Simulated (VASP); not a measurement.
# Cs2AgSbBr6 (Fm-3m) in VASP: single point with PBE0

Aim: the single point of Cs2AgSbBr6 with PBE0.

Everything below comes from runs of VASP 6.6.1. Logs are shortened: lines on timing, memory, paths and dates and some standing lists are left out, and cuts for length are marked.

### Step 1. The cell of the first run

Symmetry: Fm-3m, No. 225, cubic system. The conventional cell has a = 11.379 Å, b = 11.379 Å, c = 11.379 Å, α = 90.00°, β = 90.00°, γ = 90.00°. Cs (site symmetry -43m) has 12 Br at 4.02 Å and 4 Ag at 4.93 Å and 4 Sb at 4.93 Å within 5.3 Å. Within 3.8 Å of Ag (site symmetry m-3m) lie 6 Br at 2.86 Å. Sb (site symmetry m-3m) has 6 Br at 2.83 Å within 3.7 Å. Within 3.7 Å of Br (site symmetry 4mm) lie 1 Sb at 2.83 Å and 1 Ag at 2.86 Å.

### Step 2. Single point, PBE0

POSCAR

```
Cs2AgSbBr6
1.0
    0.0000000000      5.6892530000      5.6892530000
    5.6892530000      0.0000000000      5.6892530000
    5.6892530000      5.6892530000      0.0000000000
Cs Ag Sb Br
2 1 1 6
Direct
    0.7500000000      0.7500000000      0.7500000000
    0.2500000000      0.2500000000      0.2500000000
    0.5000000000      0.5000000000      0.5000000000
    0.0000000000      0.0000000000      0.0000000000
    0.7515540000      0.2484460000      0.2484460000
    0.2484460000      0.2484460000      0.7515540000
    0.2484460000      0.7515540000      0.7515540000
    0.2484460000      0.7515540000      0.2484460000
    0.7515540000      0.2484460000      0.7515540000
    0.7515540000      0.7515540000      0.2484460000
```

INCAR.step1

```
PREC = Accurate ; ENCUT = 520
EDIFF = 1E-5 ; ISMEAR = 0
SIGMA = 0.01 ; LREAL = F
LASPH = T ; NELM = 100
ALGO = Normal ; ISIF = 2
LWAVE = T ; GGA = PE
NBANDS = 49
```

INCAR.step2

```
PREC = Accurate ; ENCUT = 520
EDIFF = 1E-6 ; ISMEAR = 0
SIGMA = 0.01 ; LREAL = F
LASPH = T ; NELM = 100
ALGO = Normal ; ISIF = 2
LWAVE = F ; LCHARG = T
GGA = PE ; LHFCALC = T
AEXX = 0.25 ; PRECFOCK = Fast
LELF = T ; LVHAR = T
ISTART = 1 ; NBANDS = 49
```

KPOINTS

```
regular mesh
0
Gamma
  2 2 2
```

Potentials or basis: VASP PAW PBE potentials, release 64 (Cs_sv, Ag, Sb, Br).

Launch:

```
cat potpaw_PBE.64/Cs_sv/POTCAR potpaw_PBE.64/Ag/POTCAR potpaw_PBE.64/Sb/POTCAR potpaw_PBE.64/Br/POTCAR > POTCAR
cp INCAR.step1 INCAR
mpirun -np 1 vasp_std > vasp.out
cp INCAR.step2 INCAR
mpirun -np 1 vasp_std > vasp.out
```

OUTCAR:

```text
PREC = Accurate
   ENCUT = 520
   EDIFF = 1E-6
   ISMEAR = 0
   LREAL = F
   LASPH = T
   NELM = 100
   ISIF = 2
   GGA = PE
   LHFCALC = T
   AEXX = 0.25
   PRECFOCK = Fast
   ISTART = 1

 ion  position               nearest neighbor table
   1  0.750  0.750  0.750-
   2  0.250  0.250  0.250-
   3  0.500  0.500  0.500-   5 2.86   6 2.86   7 2.86   8 2.86   9 2.86  10 2.86
   4  0.000  0.000  0.000-   5 2.83   6 2.83   7 2.83   8 2.83   9 2.83  10 2.83
   5  0.752  0.248  0.248-   4 2.83   3 2.86
   6  0.248  0.248  0.752-   4 2.83   3 2.86
   7  0.248  0.752  0.752-   4 2.83   3 2.86
   8  0.248  0.752  0.248-   4 2.83   3 2.86
   9  0.752  0.248  0.752-   4 2.83   3 2.86
  10  0.752  0.752  0.248-   4 2.83   3 2.86

  LATTYP: Found a face centered cubic cell.
 ALAT       =    11.3785060000

  Lattice vectors:

 A1 = (   0.0000000000,   5.6892530000,   5.6892530000)
 A2 = (   5.6892530000,   0.0000000000,   5.6892530000)
 A3 = (   5.6892530000,   5.6892530000,   0.0000000000)

Analysis of symmetry for initial positions (statically):
=====================================================================
 Subroutine PRICEL returns:
 Original cell was already a primitive cell.

 Routine SETGRP: Setting up the symmetry group for a
 face centered cubic supercell.

 Subroutine GETGRP returns: Found 48 space group operations
 (whereof 48 operations were pure point group operations)
 out of a pool of 48 trial point group operations.

The static configuration has the point symmetry O_h .

Analysis of symmetry for dynamics (positions and initial velocities):
=====================================================================
 Subroutine PRICEL returns:
 Original cell was already a primitive cell.

 Routine SETGRP: Setting up the symmetry group for a
 face centered cubic supercell.

 Subroutine GETGRP returns: Found 48 space group operations
 (whereof 48 operations were pure point group operations)
 out of a pool of 48 trial point group operations.

The dynamic configuration has the point symmetry O_h .

 Subroutine INISYM returns: Found 48 space group operations
 (whereof 48 operations are pure point group operations),
 and found     1 'primitive' translations

----------------------------------------------------------------------------------------

                                     Primitive cell

  volume of cell :     368.2949

  direct lattice vectors                    reciprocal lattice vectors
     0.000000000  5.689253000  5.689253000    -0.087885000  0.087885000  0.087885000
     5.689253000  0.000000000  5.689253000     0.087885000 -0.087885000  0.087885000
     5.689253000  5.689253000  0.000000000     0.087885000  0.087885000 -0.087885000

  length of vectors
     8.045818752  8.045818752  8.045818752     0.152221285  0.152221285  0.152221285

  position of ions in fractional coordinates (direct lattice)
     0.750000000  0.750000000  0.750000000
     0.250000000  0.250000000  0.250000000
     0.500000000  0.500000000  0.500000000
     0.000000000  0.000000000  0.000000000
     0.751554000  0.248446000  0.248446000
     0.248446000  0.248446000  0.751554000
     0.248446000  0.751554000  0.751554000
     0.248446000  0.751554000  0.248446000
     0.751554000  0.248446000  0.751554000
     0.751554000  0.751554000  0.248446000

  ion indices of the primitive-cell ions
   primitive index   ion index
                 1           1
                 2           2
                 3           3
                 4           4
                 5           5
                 6           6
                 7           7
                 8           8
                 9           9
                10          10

----------------------------------------------------------------------------------------

 KPOINTS: regular mesh

Automatic generation of k-mesh.
 Grid dimensions read from file:
 generate k-points for:    2    2    2

 Generating k-lattice:

  Cartesian coordinates                     Fractional coordinates (reciprocal lattice)
    -0.043942500  0.043942500  0.043942500     0.500000000  0.000000000  0.000000000
     0.043942500 -0.043942500  0.043942500     0.000000000  0.500000000  0.000000000
     0.043942500  0.043942500 -0.043942500     0.000000000  0.000000000  0.500000000

  Length of vectors
     0.076110643  0.076110643  0.076110643

  Shift w.r.t. Gamma in fractional coordinates (k-lattice)
     0.000000000  0.000000000  0.000000000

 Subroutine IBZKPT returns following result:
 ===========================================

 Found      3 irreducible k-points:

 Following reciprocal coordinates:
            Coordinates               Weight
  0.000000  0.000000  0.000000      1.000000
  0.500000  0.000000  0.000000      4.000000
  0.500000  0.500000  0.000000      3.000000
   k-points           NKPTS =      3   k-points in BZ     NKDIM =      8   number of bands    NBANDS=     49
   number of dos      NEDOS =    301   number of ions     NIONS =     10
   total plane-waves  NPLWV = 216000
   dimension x,y,z NGX =    60 NGY =   60 NGZ =   60
   dimension x,y,z NGXF=   120 NGYF=  120 NGZF=  120
   ions per type =               2   1   1   6
   NGX,Y,Z   is equivalent  to a cutoff of  12.40, 12.40, 12.40 a.u.
   NGXF,Y,Z  is equivalent  to a cutoff of  24.79, 24.79, 24.79 a.u.
 SYSTEM =  unknown system
   PREC   = accura    normal or accurate (medium, high low for compatibility)
   ISTART =      1    job   : 0-new  1-cont  2-samecut
   ICHARG =      0    charge: 1-file 2-atom 10-const
   ISPIN  =      1    spin polarized calculation?
   LNONCOLLINEAR =      F non collinear calculations
   LSORBIT =      F    spin-orbit coupling
   LASPH  =      T    aspherical Exc in radial PAW
   ENCUT  =  520.0 eV  38.22 Ry    6.18 a.u.  14.96 14.96 14.96*2*pi/ulx,y,z
   NELM   =    100;   NELMIN=  2; NELMDL=  0     # of ELM steps
   EDIFF  = 0.1E-05   stopping-criterion for ELM
   LREAL  =      F    real-space projection
   EDIFFG = 0.1E-04   stopping-criterion for IOM
   NSW    =      0    number of steps for IOM
   IBRION =     -1    ionic relax: 0-MD 1-quasi-New 2-CG
   NFREE  =      0    steps in history (QN), initial steepest desc. (CG)
   ISIF   =      2    stress and relaxation
   ISYM   =      3    0-nonsym 1-usesym 2-fastsym
   POTIM  = 0.5000    time-step for ionic-motion
   TEBEG  =    0.0;   TEEND  =   0.0 temperature during run
   PSTRESS=    0.0 pullay stress
   NELECT =      76.0000    total number of electrons
   NUPDOWN=      -1.0000    fix difference up-down
   EMIN   =  10.00;   EMAX   =-10.00  energy-range for DOS
   EFERMI =   0.00;   METHOD = LEGACY
   ISMEAR =     0;   SIGMA  =   0.01  broadening in eV -4-tet -1-fermi 0-gaus
   EFERMI_NEDOS =   21; number of points for ismear=-14 and -15
   IALGO  =     38    algorithm
   IMIX   =      1    mixing-type and parameters
     AMIX     =   0.40;   BMIX     =  1.00
     AMIX_MAG =   1.60;   BMIX_MAG =  1.00
  volume/ion in A,a.u.               =      36.83       248.54
  Fermi-wavevector in a.u.,A,eV,Ry     =   0.967418  1.828155 12.733657  0.935897
  Thomas-Fermi vector in A             =   2.097302
   LORBIT       =      0    0 simple, 1 ext, 2 COOP (PROOUT), +10 PAW based schemes
   GGA     = PE    functional components
   LHFCALC =     T    Hartree Fock is set to
   PRECFOCK=fast      Normal, Fast or Accurate (Low or Medium for compatibility)
   ENCUT4O =  -1.0   cutoff for four orbital integrals eV
   NKREDX  =     1    reduce k-point grid by
   NKREDY  =     1    reduce k-point grid by
   NKREDZ  =     1    reduce k-point grid by
   AEXX    =    0.2500 exact exchange contribution
   HFSCREEN=    0.0000 screening length (either q_TF or 0.3 A-1)
   HFSCREENC=   0.0000 screening length for correlation (either q_TF or 0.3 A-1)
   ENCUTFOCK=  -1.0 apply spherical cutoff to Coloumb kernel
   IVDW    =     0    specifies the selected vdW correction
   LEPSILON=     F    determine dielectric tensor
   LRPA    =     F    only Hartree local field effects (RPA)
 non-spin polarized calculation
 Gauss-broadening in eV      SIGMA  =   0.01
  energy-cutoff  :      520.00
  volume of cell :      368.29
 maximum number of plane-waves:      9922
 NGX is ok and might be reduce to    60
  NGX = 32; NGY = 32; NGZ = 32

 number of electron      76.0000003 magnetization

 Free energy of the ion-electron system (eV)
  ---------------------------------------------------
  ext. energy  EPLUGINS =         0.00000000
  ---------------------------------------------------
  free energy    TOTEN  =       -38.36329173 eV

  energy without entropy =      -38.36329173  energy(sigma->0) =      -38.36329173

 E-fermi :   0.2377     XC(G=0):  -6.2643

 val. band max:        0.1873063046   @ k =   0.5000   0.5000   0.0000
 cond. band min:       2.5451490157   @ k =   0.5000   0.0000   0.0000
 fundamental gap:      2.3578427111
 Fermi energy:         0.2377110119

 k-point     1 :       0.0000    0.0000    0.0000
  band No.  band energies     occupation
      1     -22.2913      2.00000
      2     -22.2853      2.00000
      3     -15.9045      2.00000
      4     -15.3731      2.00000
      5     -15.3731      2.00000
      6     -15.3731      2.00000
[... 41 lines left out ...]
     48       7.1283      0.00000
     49       7.1283      0.00000

 k-point     2 :       0.5000    0.0000    0.0000
  band No.  band energies     occupation
      1     -22.2880      2.00000
      2     -22.2880      2.00000
      3     -15.7943      2.00000
      4     -15.5230      2.00000
      5     -15.3342      2.00000
      6     -15.3342      2.00000
[... 41 lines left out ...]
     48       7.8925      0.00000
     49       7.9654      0.00000

 k-point     3 :       0.5000    0.5000    0.0000
  band No.  band energies     occupation
      1     -22.2889      2.00000
      2     -22.2870      2.00000
      3     -15.7857      2.00000
      4     -15.3806      2.00000
      5     -15.3806      2.00000
      6     -15.3780      2.00000
[... 41 lines left out ...]
     48       8.0433      0.00000
     49       8.4510      0.00000

------------------------ aborting loop because EDIFF is reached ----------------------------------------

  FORCE on cell =-STRESS in cart. coord.  units (eV):
  Direction    XX          YY          ZZ          XY          YZ          ZX
  --------------------------------------------------------------------------------------
  -------------------------------------------------------------------------------------
  Total       -1.4180330     -1.4180330     -1.4180330      0.0000000      0.0000000     -0.0000000
  in kB       -6.1688072     -6.1688072     -6.1688072      0.0000000      0.0000000     -0.0000000
  external PRESSURE =      -6.1688072 kB  Pullay stress =       0.0000000 kB

 VOLUME and BASIS-vectors are now :
 -----------------------------------------------------------------------------
  energy-cutoff  :      520.00
  volume of cell :      368.29
      direct lattice vectors                 reciprocal lattice vectors
     0.000000000  5.689253000  5.689253000    -0.087885000  0.087885000  0.087885000
     5.689253000  0.000000000  5.689253000     0.087885000 -0.087885000  0.087885000
     5.689253000  5.689253000  0.000000000     0.087885000  0.087885000 -0.087885000

 POSITION                                       TOTAL-FORCE (eV/Angst)
 -----------------------------------------------------------------------------------
      8.53388      8.53388      8.53388        -0.000000     -0.000000     -0.000000
      2.84463      2.84463      2.84463        -0.000000     -0.000000      0.000000
      5.68925      5.68925      5.68925        -0.000000     -0.000000      0.000000
      0.00000      0.00000      0.00000        -0.000000     -0.000000     -0.000000
      2.82694      5.68925      5.68925        -0.252992     -0.000000      0.000000
      5.68925      5.68925      2.82694        -0.000000     -0.000000     -0.252992
      8.55156      5.68925      5.68925         0.252992     -0.000000      0.000000
      5.68925      2.82694      5.68925        -0.000000     -0.252992      0.000000
      5.68925      8.55156      5.68925        -0.000000      0.252992      0.000000
      5.68925      5.68925      8.55156        -0.000000     -0.000000      0.252992
 -----------------------------------------------------------------------------------
    total drift:                               -0.000002     -0.000002     -0.000002

  FREE ENERGIE OF THE ION-ELECTRON SYSTEM (eV)
  ---------------------------------------------------
  free  energy   TOTEN  =       -38.3632917340 eV

  energy  without entropy=      -38.3632917340  energy(sigma->0) =      -38.36329173
```

Run time: 10 min. Hardware: 1 thread of Intel Xeon Platinum 8375C at 2.90GHz (Ice Lake), shared host; peak memory 0.59 GiB.

What came out:

```
Free energy            : -38.3633 eV
Pressure               : -0.6 GPa
Largest force          : 0.253 eV/Å
Band gap on the k mesh : 2.36 eV (least direct gap 3.49 eV)
```

Forces in eV/Å, atoms in the order of the input:
```
Cs   0.000  0.000  0.000
Cs   0.000  0.000  0.000
Ag   0.000  0.000  0.000
Sb   0.000  0.000  0.000
Br  -0.253  0.000  0.000
Br   0.000  0.000 -0.253
Br   0.253  0.000  0.000
Br   0.000 -0.253  0.000
Br   0.000  0.253  0.000
Br   0.000  0.000  0.253
```

Caveat: the k points lie up to 0.48 Å⁻¹ apart; the PAW data sets were made with another functional, which shifts forces and pressure a little; spin-orbit coupling is left out, which moves the levels of the heavy elements. A k mesh can miss the band edges.
